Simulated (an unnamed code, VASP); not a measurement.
# SnS: VASP beside the unnamed code, part 2 of 2

One calculation is typed for both programs; each brings its own data sets and cutoff. How far apart do they land? The cell is taken from a series of VASP runs on this material, whose earlier steps may have relaxed, scaled or displaced it; both programs get it as it stands.

VASP 6.6.1 and the unnamed code.

So far: Set-up; the unnamed code: relaxation of cell and atoms, PBEsol with D4; VASP: relaxation of cell and atoms, PBEsol with D4.

**3. VASP: relaxation of cell and atoms, PBEsol with D4 (continued)**

Level of this step: PBEsol with D4; plane waves and PAW (Sn_d, S) (VASP).

Numbers of over 12 decimals in the logs are rounded to 6 here.

Parts of OUTCAR (step 3):

```text
ion  position               nearest neighbor table
   1  0.122  0.878  0.750-   3 2.59   4 2.85   4 2.85   4 2.85   4 2.85   2 3.36   2 3.36
   2  0.878  0.122  0.250-   4 2.59   3 2.85   3 2.85   3 2.85   3 2.85   1 3.36   1 3.36
   3  0.354  0.646  0.750-   1 2.59   2 2.85   2 2.85   2 2.85   2 2.85
   4  0.646  0.354  0.250-   2 2.59   1 2.85   1 2.85   1 2.85   1 2.85

  LATTYP: Found a base centered orthorhombic cell.
 ALAT       =     4.0089197578
 B/A-ratio  =     2.7703085119
 C/A-ratio  =     0.9992138831

 Subroutine GETGRP returns: Found  8 space group operations
 (whereof  4 operations were pure point group operations)

The static configuration has the point symmetry C_2h.
 The point group associated with its full space group is D_2h.

 Found     52 irreducible k-points:

   k-points           NKPTS =     52   k-points in BZ     NKDIM =     52   number of bands    NBANDS=     26

   dimension x,y,z NGX =    42 NGY =   42 NGZ =   28
   dimension x,y,z NGXF=    84 NGYF=   84 NGZF=   56

   ENCUT  =  450.0 eV  33.07 Ry    5.75 a.u.  10.21 10.21  6.93*2*pi/ulx,y,z

   NELECT =      40.0000    total number of electrons

 k-points in reciprocal lattice and weights: Automatic mesh
   0.00000000  0.00000000  0.00000000       0.005
   0.16666667  0.00000000  0.00000000       0.019
   0.33333333  0.00000000  0.00000000       0.019
   0.50000000  0.00000000  0.00000000       0.009
   0.16666667  0.16666667  0.00000000       0.009
   0.33333333  0.16666667  0.00000000       0.019
   0.50000000  0.16666667  0.00000000       0.019
  -0.33333333  0.16666667  0.00000000       0.019
  -0.16666667  0.16666667  0.00000000       0.009
[...]
-0.33333333  0.33333333  0.50000000       0.009
   0.50000000  0.50000000  0.50000000       0.005

 average (electrostatic) potential at core
       1 -99.5512       2 -99.5512       3 -84.3981       4 -84.3981

 E-fermi :   7.2988

 k-point     1 :       0.0000    0.0000    0.0000
  band No.  band energies     occupation
    ...
     16       3.0736      2.00000
     17       3.5186      2.00000
     18       4.2959      2.00000
     19       4.9609      2.00000
     20       6.3770      2.00000
     21      10.4685      0.00000
     22      11.1695      0.00000
     23      11.4137      0.00000
     24      11.9829      0.00000
     25      12.7766      0.00000
    ...

 k-point     2 :       0.1667    0.0000    0.0000
  band No.  band energies     occupation
    ...
     16       3.3304      2.00000
     17       4.0389      2.00000
     18       5.0645      2.00000
     19       5.4351      2.00000
     20       6.3499      2.00000
     21       9.5470      0.00000
     22      10.9204      0.00000
     23      10.9811      0.00000
     24      11.7529      0.00000
     25      12.0128      0.00000
    ...

 k-point     3 :       0.3333    0.0000    0.0000
  band No.  band energies     occupation
    ...
     16       4.0305      2.00000
     17       4.6760      2.00000
     18       5.2228      2.00000
     19       6.1525      2.00000
     20       6.7249      2.00000
     21       8.4468      0.00000
     22       9.1730      0.00000
     23       9.8039      0.00000
     24      10.4231      0.00000
     25      11.1213      0.00000
    ...

  DFT-D4 for vdW energy calculation

  Edisp (eV):   -0.91791

  Total       0.00486     0.00820     0.01556     0.00000     0.00000     0.00000
  in kB       0.08731     0.14725     0.27938     0.00000     0.00000     0.00000
  external pressure =        0.17 kB  Pullay stress =        0.00 kB

  energy-cutoff  :      450.00
  volume of cell :       89.21
      direct lattice vectors                 reciprocal lattice vectors
     2.004737212 -5.553427479  0.000000000     0.249409248 -0.090034488  0.000000000
     2.004737212  5.553427479 -0.000000000     0.249409248  0.090034488 -0.000000000
     0.000000000  0.000000000  4.006565536     0.000000000  0.000000000  0.249590326

 POSITION                                       TOTAL-FORCE (eV/Angst)
 -----------------------------------------------------------------------------------
      2.00474      4.20358      3.00492         0.000000     -0.000020      0.000000
      2.00474     -4.20358      1.00164         0.000000      0.000020     -0.000000
      2.00474      1.61811      3.00492         0.000000      0.000129     -0.000000
      2.00474     -1.61811      1.00164         0.000000     -0.000129      0.000000
 -----------------------------------------------------------------------------------
    total drift:                                0.000000      0.000000      0.000000

  FREE ENERGIE OF THE ION-ELECTRON SYSTEM (eV)
  ---------------------------------------------------
  free  energy   TOTEN  =       -20.0559946212 eV

  energy  without entropy=      -20.0559943682  energy(sigma->0) =      -20.05599449

 reached required accuracy - stopping structural energy minimisation

 total charge
# of ion       s       p       d       tot
------------------------------------------
    1        1.345   0.742  10.021  12.108
    2        1.345   0.742  10.021  12.108
    3        1.351   2.320   0.000   3.671
    4        1.351   2.320   0.000   3.671
--------------------------------------------------
tot          5.392   6.123  20.042  31.557

[... 3 further parts left out ...]
```

The run keeps the 8 symmetry operations of its start, so it cannot find a distortion of lower symmetry.

**4. Differences**

Known differences besides the potentials themselves: both relaxations stop at a tolerance, which leaves soft axes loose, and VASP keeps its plane-wave basis; the cutoff is 420 eV in the unnamed code and 450 eV in VASP; the unnamed code makes its cores anew for this functional, VASP keeps those of its PBE data sets; VASP leaves aspherical gradient terms in its spheres out (LASPH is not set), the unnamed code keeps them; the unnamed code adds a Pulay correction to the stress that steers its cell, VASP none. Total energies have different zeros and are not compared.

Compared:

```csv
quantity,unnamed code,VASP,difference
volume (Å³),89.17,89.21,-0.04 %
"edge a after relaxation, in the typed setting (Å)",5.904,5.904,-0.01 %
"edge c after relaxation, in the typed setting (Å)",4.006,4.007,-0.02 %
```

The walks stopped with 0.00 GPa left in the unnamed code and 0.02 GPa in VASP; each walk ends within a tolerance, so the volume difference is uncertain by about these residues over the bulk modulus, most in soft cells.

**5. Summary of results**

| Quantity | Value |
| --- | --- |
| difference in volume (relaxation of cell and atoms, PBEsol with D4) | -0.042 % |

What this shows: The difference in volume is -0.042 % (relaxation of cell and atoms, PBEsol with D4), within the 1.2 % picked in this series as the mark of a large difference, as far as the stopping tolerances let one tell. 1 further run of this series is not shown here. Such differences can come from data sets, numerical settings and the points named under the comparisons, not from the functional's error against experiment.

Run times and hardware (cell relaxation, PBEsol+D4, SnS, 4 atoms, k-mesh 6×6×6), on shared hosts:

| program | cutoff | hardware | wall time |
| --- | --- | --- | --- |
| VASP | 450 eV | 4 MPI ranks of AMD EPYC 7R43 (Zen 3) | not given |
| unnamed code | 420 eV | 4 threads of Arm Neoverse V2 | 3.9 s |

[Lines on the potential files, build, host, timing and source positions are cut from VASP's logs without a mark.]

[Logs are printed without paths, hosts, clocks, repeated set-up lines and the standing remarks that a program may print on its own settings, such as how far it seeks lower states.]

[Hosts, paths, dates, database ids (printed as entryN), source tags and the programs' standing remarks are cut or masked in the printed files.]
